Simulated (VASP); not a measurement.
# ZrPbO3 (P4/mmm) in VASP: notebook, part 2 of 2

VASP 6.6.1.

## (4) Single point, PBEsol (strain +0.040 along x and y, -0.080 along z)

File INCAR:

```
SYSTEM = ZrPbO3
PREC     = Accurate       ! precision mode
ENCUT    = 520            ! plane-wave cutoff, eV
EDIFF    = 1E-6           ! SCF threshold, eV
ISMEAR   = 0              ! smearing method
SIGMA    = 0.05           ! smearing width, eV
LREAL    = .FALSE.        ! projectors in reciprocal space
LASPH    = .TRUE.         ! aspherical terms in the spheres
NELM     = 80             ! most SCF steps
ALGO     = Normal         ! electronic algorithm
ISIF     = 2              ! what is computed and relaxed
LWAVE    = .FALSE.        ! write WAVECAR
LCHARG   = .FALSE.        ! write CHGCAR
GGA      = PS             ! functional
NBANDS   = 30             ! bands
```

File KPOINTS:

```
regular mesh
0
G
  6 6 6
  0 0 0
```

File POSCAR:

```
ZrPbO3
1.0
    4.3772903200      0.0000000000      0.0000000000
    0.0000000000      4.3772903200      0.0000000000
    0.0000000000      0.0000000000      3.8722183600
Zr Pb O
1 1 3
Direct
    0.0000000000      0.0000000000      0.0000000000
    0.5000000000      0.5000000000      0.5000000000
    0.5000000000      0.0000000000      0.0000000000
    0.0000000000      0.0000000000      0.5000000000
    0.0000000000      0.5000000000      0.0000000000
```

Potentials or basis: VASP PAW PBE potentials, release 64 (Zr_sv, Pb_d, O).

On the command line:

```
cat potpaw_PBE.64/Zr_sv/POTCAR potpaw_PBE.64/Pb_d/POTCAR potpaw_PBE.64/O/POTCAR > POTCAR
mpirun -np 1 vasp_std > vasp.out
```

OUTCAR:

```text
SYSTEM = ZrPbO3
   PREC = Accurate
   ENCUT = 520
   EDIFF = 1E-6
   ISMEAR = 0
   LREAL = .FALSE.
   LASPH = .TRUE.
   NELM = 80
   ISIF = 2
   GGA = PS

 ion  position               nearest neighbor table
   1  0.000  0.000  0.000-   4 1.94   4 1.94   5 2.19   3 2.19   5 2.19   3 2.19   2 3.65   2 3.65
                             2 3.65   2 3.65   2 3.65   2 3.65   2 3.65   2 3.65
   2  0.500  0.500  0.500-   3 2.92   5 2.92   3 2.92   5 2.92   3 2.92   3 2.92   5 2.92   5 2.92
                             1 3.65   1 3.65   1 3.65   1 3.65   1 3.65   1 3.65   1 3.65   1 3.65
   3  0.500  0.000  0.000-   1 2.19   1 2.19   2 2.92   2 2.92   2 2.92   2 2.92
   4  0.000  0.000  0.500-   1 1.94   1 1.94
[... 1000 lines left out ...]
  Total       -6.0064080     -6.0064080      8.4015845      0.0000000      0.0000000      0.0000000
  in kB     -129.7044481   -129.7044481    181.4267158      0.0000000      0.0000000      0.0000000
  external PRESSURE =     -25.9940601 kB  Pullay stress =       0.0000000 kB

 VOLUME and BASIS-vectors are now :
 -----------------------------------------------------------------------------
  energy-cutoff  :      520.00
  volume of cell :       74.19
      direct lattice vectors                 reciprocal lattice vectors
     4.377290320  0.000000000  0.000000000     0.228451834  0.000000000  0.000000000
     0.000000000  4.377290320  0.000000000     0.000000000  0.228451834  0.000000000
     0.000000000  0.000000000  3.872218360     0.000000000  0.000000000  0.258249899

 POSITION                                       TOTAL-FORCE (eV/Angst)
 -----------------------------------------------------------------------------------
      0.00000      0.00000      0.00000         0.000000      0.000000      0.000000
      2.18865      2.18865      1.93611         0.000000      0.000000      0.000000
      2.18865      0.00000      0.00000         0.000000      0.000000      0.000000
      0.00000      0.00000      1.93611         0.000000      0.000000      0.000000
      0.00000      2.18865      0.00000         0.000000      0.000000      0.000000
 -----------------------------------------------------------------------------------
    total drift:                                0.000000      0.000000     -0.000000

  FREE ENERGIE OF THE ION-ELECTRON SYSTEM (eV)
  ---------------------------------------------------
  free  energy   TOTEN  =       -40.4983851801 eV

  energy  without entropy=      -40.4983851801  energy(sigma->0) =      -40.49838518
```

OSZICAR:

```text
N       E                     dE             d eps       ncg     rms          rms(c)
DAV:   1     0.525694024327E+03    0.52569E+03   -0.22793E+04  2400   0.167E+03
DAV:   2     0.137267365207E+02   -0.51197E+03   -0.47917E+03  2626   0.468E+02
DAV:   3    -0.453080462460E+02   -0.59035E+02   -0.57451E+02  3082   0.164E+02
DAV:   4    -0.483114921858E+02   -0.30034E+01   -0.29945E+01  3878   0.337E+01
DAV:   5    -0.484059723831E+02   -0.94480E-01   -0.94424E-01  3364   0.501E+00    0.309E+01
DAV:   6    -0.408692677957E+02    0.75367E+01   -0.37278E+01  3200   0.389E+01    0.122E+01
DAV:   7    -0.406014869402E+02    0.26778E+00   -0.33938E+00  3240   0.114E+01    0.947E+00
DAV:   8    -0.405044550309E+02    0.97032E-01   -0.46911E-01  3448   0.667E+00    0.865E-01
DAV:   9    -0.404978840380E+02    0.65710E-02   -0.63999E-02  3334   0.187E+00    0.600E-01
DAV:  10    -0.404985003050E+02   -0.61627E-03   -0.13668E-02  3002   0.105E+00    0.532E-01
DAV:  11    -0.404983750264E+02    0.12528E-03   -0.20931E-03  3270   0.413E-01    0.759E-02
DAV:  12    -0.404983808540E+02   -0.58276E-05   -0.17044E-04  3256   0.119E-01    0.212E-02
DAV:  13    -0.404983845623E+02   -0.37083E-05   -0.30232E-05  3402   0.414E-02    0.107E-02
DAV:  14    -0.404983851801E+02   -0.61784E-06   -0.49122E-06  2850   0.241E-02
   1 F= -.40498385E+02 E0= -.40498385E+02  d E =-.611835E-25
```

stdout:

```text
POSCAR found type information on POSCAR ZrPbO
 POSCAR found :  3 types and       5 ions
 scaLAPACK will be used
 -----------------------------------------------------------------------------
|                                                                             |
|                                                                             |
|     You enforced a specific xc type in the INCAR file but a different       |
|     I HOPE YOU KNOW WHAT YOU ARE DOING!                                     |
|                                                                             |
 -----------------------------------------------------------------------------

 LDA part: xc-table for (Slater+PW92), standard interpolation
 POSCAR, INCAR and KPOINTS ok, starting setup
 FFT: planning ... GRIDC
 FFT: planning ... GRID_SOFT
 FFT: planning ... GRID
 WAVECAR not read
 entering main loop
```

Wall time 57 s (1 thread of AMD EPYC 9R45 (Zen 5), shared host); peak memory 0.21 GiB.

What came out:

```
Free energy            : -40.4984 eV
Pressure               : -2.6 GPa
Band gap on the k mesh : 1.53 eV, direct
```

Stress tensor (GPa, compression positive):
```
-12.97   0.00   0.00
  0.00 -12.97   0.00
  0.00   0.00  18.14
```

Levels at points of the mesh, in eV from the valence-band top:
```csv
k point,band 20,band 21,band 22,band 23,band 24,band 25
"(0.00, 0.00, 0.00)",-0.65,-0.65,-0.12,3.29,3.60,3.60
"(0.50, 0.00, 0.00)",-0.70,-0.28,-0.16,2.30,3.63,4.45
"(0.50, 0.50, 0.00)",-1.02,-0.33,-0.29,3.70,3.70,4.87
"(0.00, 0.00, 0.50)",-0.69,-0.69,0.00,1.53,3.43,4.59
"(0.50, 0.00, 0.50)",-1.92,-1.12,-0.04,3.77,3.80,4.61
"(0.50, 0.50, 0.50)",-0.31,-0.28,-0.28,4.99,5.46,5.46
```

Caveat: the cell differs from its parent crystal (strain +0.040 along x and y, -0.080 along z); the PAW data sets were made with another functional, which shifts forces and pressure a little; spin-orbit coupling is left out, which moves the levels of the heavy elements. A k mesh can miss the band edges.

## (5) Single point, PBEsol (strain +0.040 along x and y, -0.040 along z)

File INCAR:

```
  PREC = Accurate
  ENCUT = 520
  EDIFF = 1E-7
  ISMEAR = 0
  SIGMA = 0.05
  LREAL = False
  LASPH = True
  NELM = 100
  ALGO = Normal
  ISIF = 2
  LWAVE = False
  LCHARG = False
  GGA = PS
  NBANDS = 30
```

File KPOINTS:

```
regular mesh
0
Gamma
  6 6 6
```

POSCAR: that of step 4 with these lines changed.

```diff
@@ -4,3 +4,3 @@
     0.0000000000      4.3772903200      0.0000000000
-    0.0000000000      0.0000000000      3.8722183600
+    0.0000000000      0.0000000000      4.0405756800
 Zr Pb O
```

On the command line:

```
cat potpaw_PBE.64/Zr_sv/POTCAR potpaw_PBE.64/Pb_d/POTCAR potpaw_PBE.64/O/POTCAR > POTCAR
mpirun -np 1 vasp_std > vasp.out
```

Wall time 62 s (1 thread of AMD EPYC 9R45 (Zen 5), shared host); peak memory 0.21 GiB.

Results (log left out):

```
Free energy            : -40.6673 eV
Pressure               : -10.5 GPa
Band gap on the k mesh : 1.70 eV, indirect (least direct gap 1.80 eV)
```

Stress tensor (GPa, compression positive):
```
-15.51   0.00   0.00
  0.00 -15.51   0.00
  0.00   0.00  -0.45
```

Levels at points of the mesh, in eV from the valence-band top:
```csv
k point,band 18,band 19,band 20,band 21,band 22,band 23,band 24,band 25,band 26,band 27
"(0.00, 0.00, 0.00)",-1.06,-0.80,-0.60,-0.60,-0.39,3.27,3.46,3.46,5.65,5.65
"(0.50, 0.00, 0.00)",-1.28,-1.28,-0.62,-0.40,-0.32,2.17,3.49,4.41,4.71,5.93
"(0.50, 0.50, 0.00)",-1.64,-1.64,-1.29,-0.71,-0.16,3.71,3.71,4.41,5.11,5.11
"(0.00, 0.00, 0.50)",-1.63,-1.16,-0.62,-0.62,-0.11,1.70,3.37,4.53,4.53,6.35
"(0.50, 0.00, 0.50)",-2.26,-2.11,-1.84,-1.09,0.00,3.75,3.82,4.30,5.05,5.98
"(0.50, 0.50, 0.50)",-3.40,-3.38,-0.18,-0.11,-0.11,4.95,5.18,5.18,6.11,6.84
```

Caveat: the cell differs from its parent crystal (strain +0.040 along x and y, -0.040 along z); the PAW data sets were made with another functional, which shifts forces and pressure a little; spin-orbit coupling is left out, which moves the levels of the heavy elements. A k mesh can miss the band edges.

## (6) Single point, PBEsol (strain +0.080 along x and y, -0.080 along z)

File INCAR:

```
PREC = Accurate
ENCUT = 520
EDIFF = 1E-6
ISMEAR = 0
SIGMA = 0.05
LREAL = F
LASPH = T
NELM = 80
ALGO = Normal
ISIF = 2
LWAVE = F
LCHARG = T
GGA = PS
LELF = T
LVHAR = T
NBANDS = 30
```

File KPOINTS:

```
Automatic mesh
0
Gamma
  6 6 6
```

POSCAR: that of step 5 with these lines changed.

```diff
@@ -2,5 +2,5 @@
 1.0
-    4.3772903200      0.0000000000      0.0000000000
-    0.0000000000      4.3772903200      0.0000000000
-    0.0000000000      0.0000000000      4.0405756800
+    4.5456476400      0.0000000000      0.0000000000
+    0.0000000000      4.5456476400      0.0000000000
+    0.0000000000      0.0000000000      3.8722183600
 Zr Pb O
```

Potentials or basis: VASP PAW PBE potentials, release 64 (Zr_sv, Pb_d, O).

On the command line:

```
cat potpaw_PBE.64/Zr_sv/POTCAR potpaw_PBE.64/Pb_d/POTCAR potpaw_PBE.64/O/POTCAR > POTCAR
mpirun -np 1 vasp_std > vasp.out
```

Wall time 54 s (1 thread of AMD EPYC 9R45 (Zen 5), shared host); peak memory 0.21 GiB.

The run converged. Its results:

```
Free energy            : -39.8825 eV
Pressure               : -9.8 GPa
Band gap on the k mesh : 1.24 eV, indirect (least direct gap 1.30 eV)
```

Stress tensor (GPa, compression positive):
```
-20.61   0.00   0.00
  0.00 -20.61   0.00
  0.00   0.00  11.97
```

Levels at points of the mesh, in eV from the valence-band top:
```csv
k point,band 18,band 19,band 20,band 21,band 22,band 23,band 24,band 25,band 26,band 27
"(0.00, 0.00, 0.00)",-1.18,-0.63,-0.63,-0.57,-0.17,3.10,3.48,3.48,5.35,5.35
"(0.50, 0.00, 0.00)",-1.49,-0.92,-0.68,-0.31,-0.18,2.17,3.50,4.08,4.57,5.75
"(0.50, 0.50, 0.00)",-1.23,-1.23,-0.90,-0.38,-0.24,3.31,3.31,4.76,4.76,4.87
"(0.00, 0.00, 0.50)",-1.59,-1.07,-0.63,-0.63,-0.06,1.24,3.27,4.20,4.20,5.72
"(0.50, 0.00, 0.50)",-2.30,-2.14,-1.64,-1.14,0.00,3.39,3.55,4.42,4.66,6.34
"(0.50, 0.50, 0.50)",-3.13,-2.95,-0.33,-0.33,-0.26,4.48,5.13,5.13,5.55,7.12
```

Caveat: the cell differs from its parent crystal (strain +0.080 along x and y, -0.080 along z); the PAW data sets were made with another functional, which shifts forces and pressure a little; spin-orbit coupling is left out, which moves the levels of the heavy elements. A k mesh can miss the band edges.

## (7) Summary

```csv
cell,gap on the mesh (eV),pressure (GPa)
"a = 4.041, b = 4.041, c = 4.377 Å, 5 atoms",2.00,0.9
"a = 4.041, b = 4.041, c = 4.546 Å, 5 atoms",1.76,-3.3
"a = 4.377, b = 4.377, c = 3.872 Å, 5 atoms",1.53,-2.6
"a = 4.377, b = 4.377, c = 4.041 Å, 5 atoms",1.70,-10.5
"a = 4.546, b = 4.546, c = 3.872 Å, 5 atoms",1.24,-9.8
```

Alike in all rows: task single point; level PBEsol; potentials or basis VASP PAW PBE potentials, release 64 (Zr_sv, Pb_d, O); no spin polarisation; k mesh 6 × 6 × 6; cutoff (eV) 520; smearing gaussian 0.05 eV.

Caveats: the PAW data sets were made with another functional, which shifts forces and pressure a little; spin-orbit coupling is left out, which moves the levels of the heavy elements.

Total energies depend on the potentials used, so only differences within one code and one set of settings carry meaning.
